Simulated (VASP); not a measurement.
# HfRu (Pm-3m) in VASP: relaxation of cell and atoms with PBEsol

Aim: the relaxation of cell and atoms of HfRu with PBEsol.

Everything below comes from runs of VASP 6.6.1. Logs are shortened: lines on timing, memory, paths and dates and some standing lists are left out, and cuts for length are marked.

## Step 1: The cell of the first run

Symmetry: Pm-3m, No. 221, cubic system. The conventional cell has a = 3.233 Å, b = 3.233 Å, c = 3.233 Å, α = 90.00°, β = 90.00°, γ = 90.00°. Within 3.7 Å of Hf (site symmetry m-3m) lie 8 Ru at 2.80 Å and 6 Hf at 3.23 Å. Ru (site symmetry m-3m) has 8 Hf at 2.80 Å and 6 Ru at 3.23 Å within 3.7 Å.

## Step 2: Relaxation of cell and atoms, PBEsol

Input file INCAR:

```
SYSTEM = HfRu
PREC = Accurate ; ENCUT = 500
EDIFF = 1E-7 ; ISMEAR = 1
SIGMA = 0.1 ; LREAL = .FALSE.
LASPH = .TRUE. ; NELM = 120
ALGO = Normal ; ISIF = 3
LWAVE = .FALSE. ; LCHARG = .FALSE.
GGA = PS ; IBRION = 2
NSW = 100 ; EDIFFG = -0.01
GGA_COMPAT = .FALSE. ; NELMIN = 4
```

Input file KPOINTS:

```
regular mesh
0
G
  7 7 7
  0 0 0
```

Input file POSCAR:

```
HfRu
1.0
    3.2330000000      0.0000000000      0.0000000000
    0.0000000000      3.2330000000      0.0000000000
    0.0000000000      0.0000000000      3.2330000000
Hf Ru
1 1
Direct
    0.0000000000      0.0000000000      0.0000000000
    0.5000000000      0.5000000000      0.5000000000
```

Potentials or basis: VASP PAW PBE potentials, release 64 (Hf_pv, Ru_pv).

Run with:

```console
$ cat potpaw_PBE.64/Hf_pv/POTCAR potpaw_PBE.64/Ru_pv/POTCAR > POTCAR
$ mpirun -np 1 vasp_std > vasp.out
```

OUTCAR:

```text
SYSTEM = HfRu
   PREC = Accurate
   ENCUT = 500
   EDIFF = 1E-7
   ISMEAR = 1
   LREAL = .FALSE.
   LASPH = .TRUE.
   NELM = 120
   ISIF = 3
   GGA = PS
   IBRION = 2
   NSW = 100
   EDIFFG = -0.01
   NELMIN = 4

 ion  position               nearest neighbor table
   1  0.000  0.000  0.000-   2 2.80   2 2.80   2 2.80   2 2.80   2 2.80   2 2.80   2 2.80   2 2.80

   2  0.500  0.500  0.500-   1 2.80   1 2.80   1 2.80   1 2.80   1 2.80   1 2.80   1 2.80   1 2.80

  LATTYP: Found a simple cubic cell.
 ALAT       =     3.2330000000

  Lattice vectors:

 A1 = (   3.2330000000,   0.0000000000,   0.0000000000)
 A2 = (   0.0000000000,   3.2330000000,   0.0000000000)
 A3 = (   0.0000000000,   0.0000000000,   3.2330000000)

Analysis of symmetry for initial positions (statically):
=====================================================================
 Subroutine PRICEL returns:
 Original cell was already a primitive cell.

 Routine SETGRP: Setting up the symmetry group for a
 simple cubic supercell.

 Subroutine GETGRP returns: Found 48 space group operations
 (whereof 48 operations were pure point group operations)
 out of a pool of 48 trial point group operations.

The static configuration has the point symmetry O_h .

Analysis of symmetry for dynamics (positions and initial velocities):
=====================================================================
 Subroutine PRICEL returns:
 Original cell was already a primitive cell.

 Routine SETGRP: Setting up the symmetry group for a
 simple cubic supercell.

 Subroutine GETGRP returns: Found 48 space group operations
 (whereof 48 operations were pure point group operations)
 out of a pool of 48 trial point group operations.

The dynamic configuration has the point symmetry O_h .

 Subroutine INISYM returns: Found 48 space group operations
 (whereof 48 operations are pure point group operations),
 and found     1 'primitive' translations

----------------------------------------------------------------------------------------

                                     Primitive cell

  volume of cell :      33.7923

  direct lattice vectors                    reciprocal lattice vectors
     3.233000000  0.000000000  0.000000000     0.309310238  0.000000000  0.000000000
     0.000000000  3.233000000  0.000000000     0.000000000  0.309310238  0.000000000
     0.000000000  0.000000000  3.233000000     0.000000000  0.000000000  0.309310238

  length of vectors
[... 67 lines left out ...]
 SYSTEM =  HfRu
   PREC   = accura    normal or accurate (medium, high low for compatibility)
   ISTART =      0    job   : 0-new  1-cont  2-samecut
   ICHARG =      2    charge: 1-file 2-atom 10-const
   ISPIN  =      1    spin polarized calculation?
   LNONCOLLINEAR =      F non collinear calculations
   LSORBIT =      F    spin-orbit coupling
   LASPH  =      T    aspherical Exc in radial PAW
   ENCUT  =  500.0 eV  36.75 Ry    6.06 a.u.   5.89  5.89  5.89*2*pi/ulx,y,z
   NELM   =    120;   NELMIN=  4; NELMDL= -5     # of ELM steps
   EDIFF  = 0.1E-06   stopping-criterion for ELM
   LREAL  =      F    real-space projection
   EDIFFG = -.1E-01   stopping-criterion for IOM
   NSW    =    100    number of steps for IOM
   IBRION =      2    ionic relax: 0-MD 1-quasi-New 2-CG
   NFREE  =      1    steps in history (QN), initial steepest desc. (CG)
   ISIF   =      3    stress and relaxation
   ISYM   =      2    0-nonsym 1-usesym 2-fastsym
   POTIM  = 0.5000    time-step for ionic-motion
   TEBEG  =    0.0;   TEEND  =   0.0 temperature during run
   PSTRESS=    0.0 pullay stress
   NELECT =      24.0000    total number of electrons
   NUPDOWN=      -1.0000    fix difference up-down
   EMIN   =  10.00;   EMAX   =-10.00  energy-range for DOS
   EFERMI =   0.00;   METHOD = LEGACY
   ISMEAR =     1;   SIGMA  =   0.10  broadening in eV -4-tet -1-fermi 0-gaus
   EFERMI_NEDOS =   21; number of points for ismear=-14 and -15
   IALGO  =     38    algorithm
   IMIX   =      4    mixing-type and parameters
     AMIX     =   0.40;   BMIX     =  1.00
     AMIX_MAG =   1.60;   BMIX_MAG =  1.00
  volume/ion in A,a.u.               =      16.90       114.02
  Fermi-wavevector in a.u.,A,eV,Ry     =   1.460628  2.760186 29.027123  2.133433
  Thomas-Fermi vector in A             =   2.577055
   LORBIT       =      0    0 simple, 1 ext, 2 COOP (PROOUT), +10 PAW based schemes
   GGA     = PS    functional components
   LHFCALC =     F    Hartree Fock is set to
   AEXX    =    0.0000 exact exchange contribution
   IVDW    =     0    specifies the selected vdW correction
   LEPSILON=     F    determine dielectric tensor
   LRPA    =     F    only Hartree local field effects (RPA)
 conjugate gradient relaxation of ions
 non-spin polarized calculation
 Methfessel and Paxton  Order N= 1 SIGMA  =   0.10
  energy-cutoff  :      500.00
  volume of cell :       33.79
 maximum number of plane-waves:       876
 NGX is ok and might be reduce to    24
   NGX = 11   NGY = 11   NGZ = 11

--------------------------------------- Ionic step        1  -------------------------------------------

 number of electron      24.0000012 magnetization

 Free energy of the ion-electron system (eV)
  ---------------------------------------------------
  ext. energy  EPLUGINS =         0.00000000
  ---------------------------------------------------
  free energy    TOTEN  =       -22.24511469 eV

  energy without entropy =      -22.24444094  energy(sigma->0) =      -22.24489011

------------------------ aborting loop because EDIFF is reached ----------------------------------------

  FORCE on cell =-STRESS in cart. coord.  units (eV):
  Direction    XX          YY          ZZ          XY          YZ          ZX
  --------------------------------------------------------------------------------------
  -------------------------------------------------------------------------------------
  Total       -1.0786941     -1.0786941     -1.0786941      0.0000000      0.0000000      0.0000000
  in kB      -51.1436540    -51.1436540    -51.1436540      0.0000000      0.0000000      0.0000000
  external PRESSURE =     -51.1436540 kB  Pullay stress =       0.0000000 kB
[... 59 lines left out ...]
--------------------------------------- Ionic step        3  -------------------------------------------

 number of electron      24.0000003 magnetization

 Free energy of the ion-electron system (eV)
  ---------------------------------------------------
  ext. energy  EPLUGINS =         0.00000000
  ---------------------------------------------------
  free energy    TOTEN  =       -22.25918744 eV

  energy without entropy =      -22.25768279  energy(sigma->0) =      -22.25868589

 E-fermi :   8.7595     XC(G=0): -12.9916

 val. band max:        8.3968364609   @ k =   0.4286   0.4286   0.1429
 cond. band min:       8.7980221741   @ k =   0.4286   0.4286   0.0000
 fundamental gap:      0.4011857132
 Fermi energy:         8.7594506302

 k-point     1 :       0.0000    0.0000    0.0000
  band No.  band energies     occupation
      1     -33.8771      2.00000
      2     -33.8771      2.00000
      3     -33.8771      2.00000
      4     -21.6817      2.00000
      5     -21.6817      2.00000
      6     -21.6817      2.00000
[... 398 lines left out ...]
  FREE ENERGIE OF THE ION-ELECTRON SYSTEM (eV)
  ---------------------------------------------------
  free  energy   TOTEN  =       -22.2591874404 eV

  energy  without entropy=      -22.2576827853  energy(sigma->0) =      -22.25868589

 reached required accuracy - stopping structural energy minimisation
```

CONTCAR:

```text
HfRu
   1.00000000000000
     3.2055348075413574   -0.0000000000000000    0.0000000000000000
     0.0000000000000000    3.2055348075413574   -0.0000000000000000
     0.0000000000000000    0.0000000000000000    3.2055348075413574
  Hf              Ru
     1     1
Direct
     0.0000000000000000    0.0000000000000000    0.0000000000000000
     0.5000000000000000    0.5000000000000000    0.5000000000000000

  0.00000000E+00  0.00000000E+00  0.00000000E+00
  0.00000000E+00  0.00000000E+00  0.00000000E+00
```

Run time: 22 s. Hardware: 1 thread of Intel Xeon (Emerald Rapids), shared host; peak memory 0.15 GiB.

What came out:

| Property | Result |
| --- | --- |
| Free energy | -22.2592 eV |
| Relaxed volume | 16.47 Å³/atom |
| Relaxed cell | a = 3.206 Å, b = 3.206 Å, c = 3.206 Å, α = 90.00°, β = 90.00°, γ = 90.00° |
| Space group after relaxing (to 0.1 Å) | Pm-3m (No. 221) |
| Energy gained by relaxing | 7.0 meV/atom |
| Ionic steps | 3 |
| Pressure after relaxing | -0.1 GPa |
| Band gap on the k mesh | zero (bands 12 and 13 overlap by 0.89 eV) |

Step by step:
```csv
step,energy change (eV),largest force (eV/Å),pressure (GPa),volume (Å³)
1,0.0000,0.0000,-5.11,33.79
2,0.0503,0.0000,12.88,31.22
3,-0.0141,0.0000,-0.06,32.94
```

Final structure:
```
CELL_PARAMETERS angstrom
3.20553 0.00000 0.00000
0.00000 3.20553 0.00000
0.00000 0.00000 3.20553
ATOMIC_POSITIONS crystal
Hf 0.00000 0.00000 0.00000
Ru 0.50000 0.50000 0.50000
```

Caveat: the PAW data sets were made with another functional, which shifts forces and pressure a little; spin-orbit coupling is left out, which moves the levels of the heavy elements.

The gap in the log of VASP goes by the Fermi energy; the results here count the filled bands.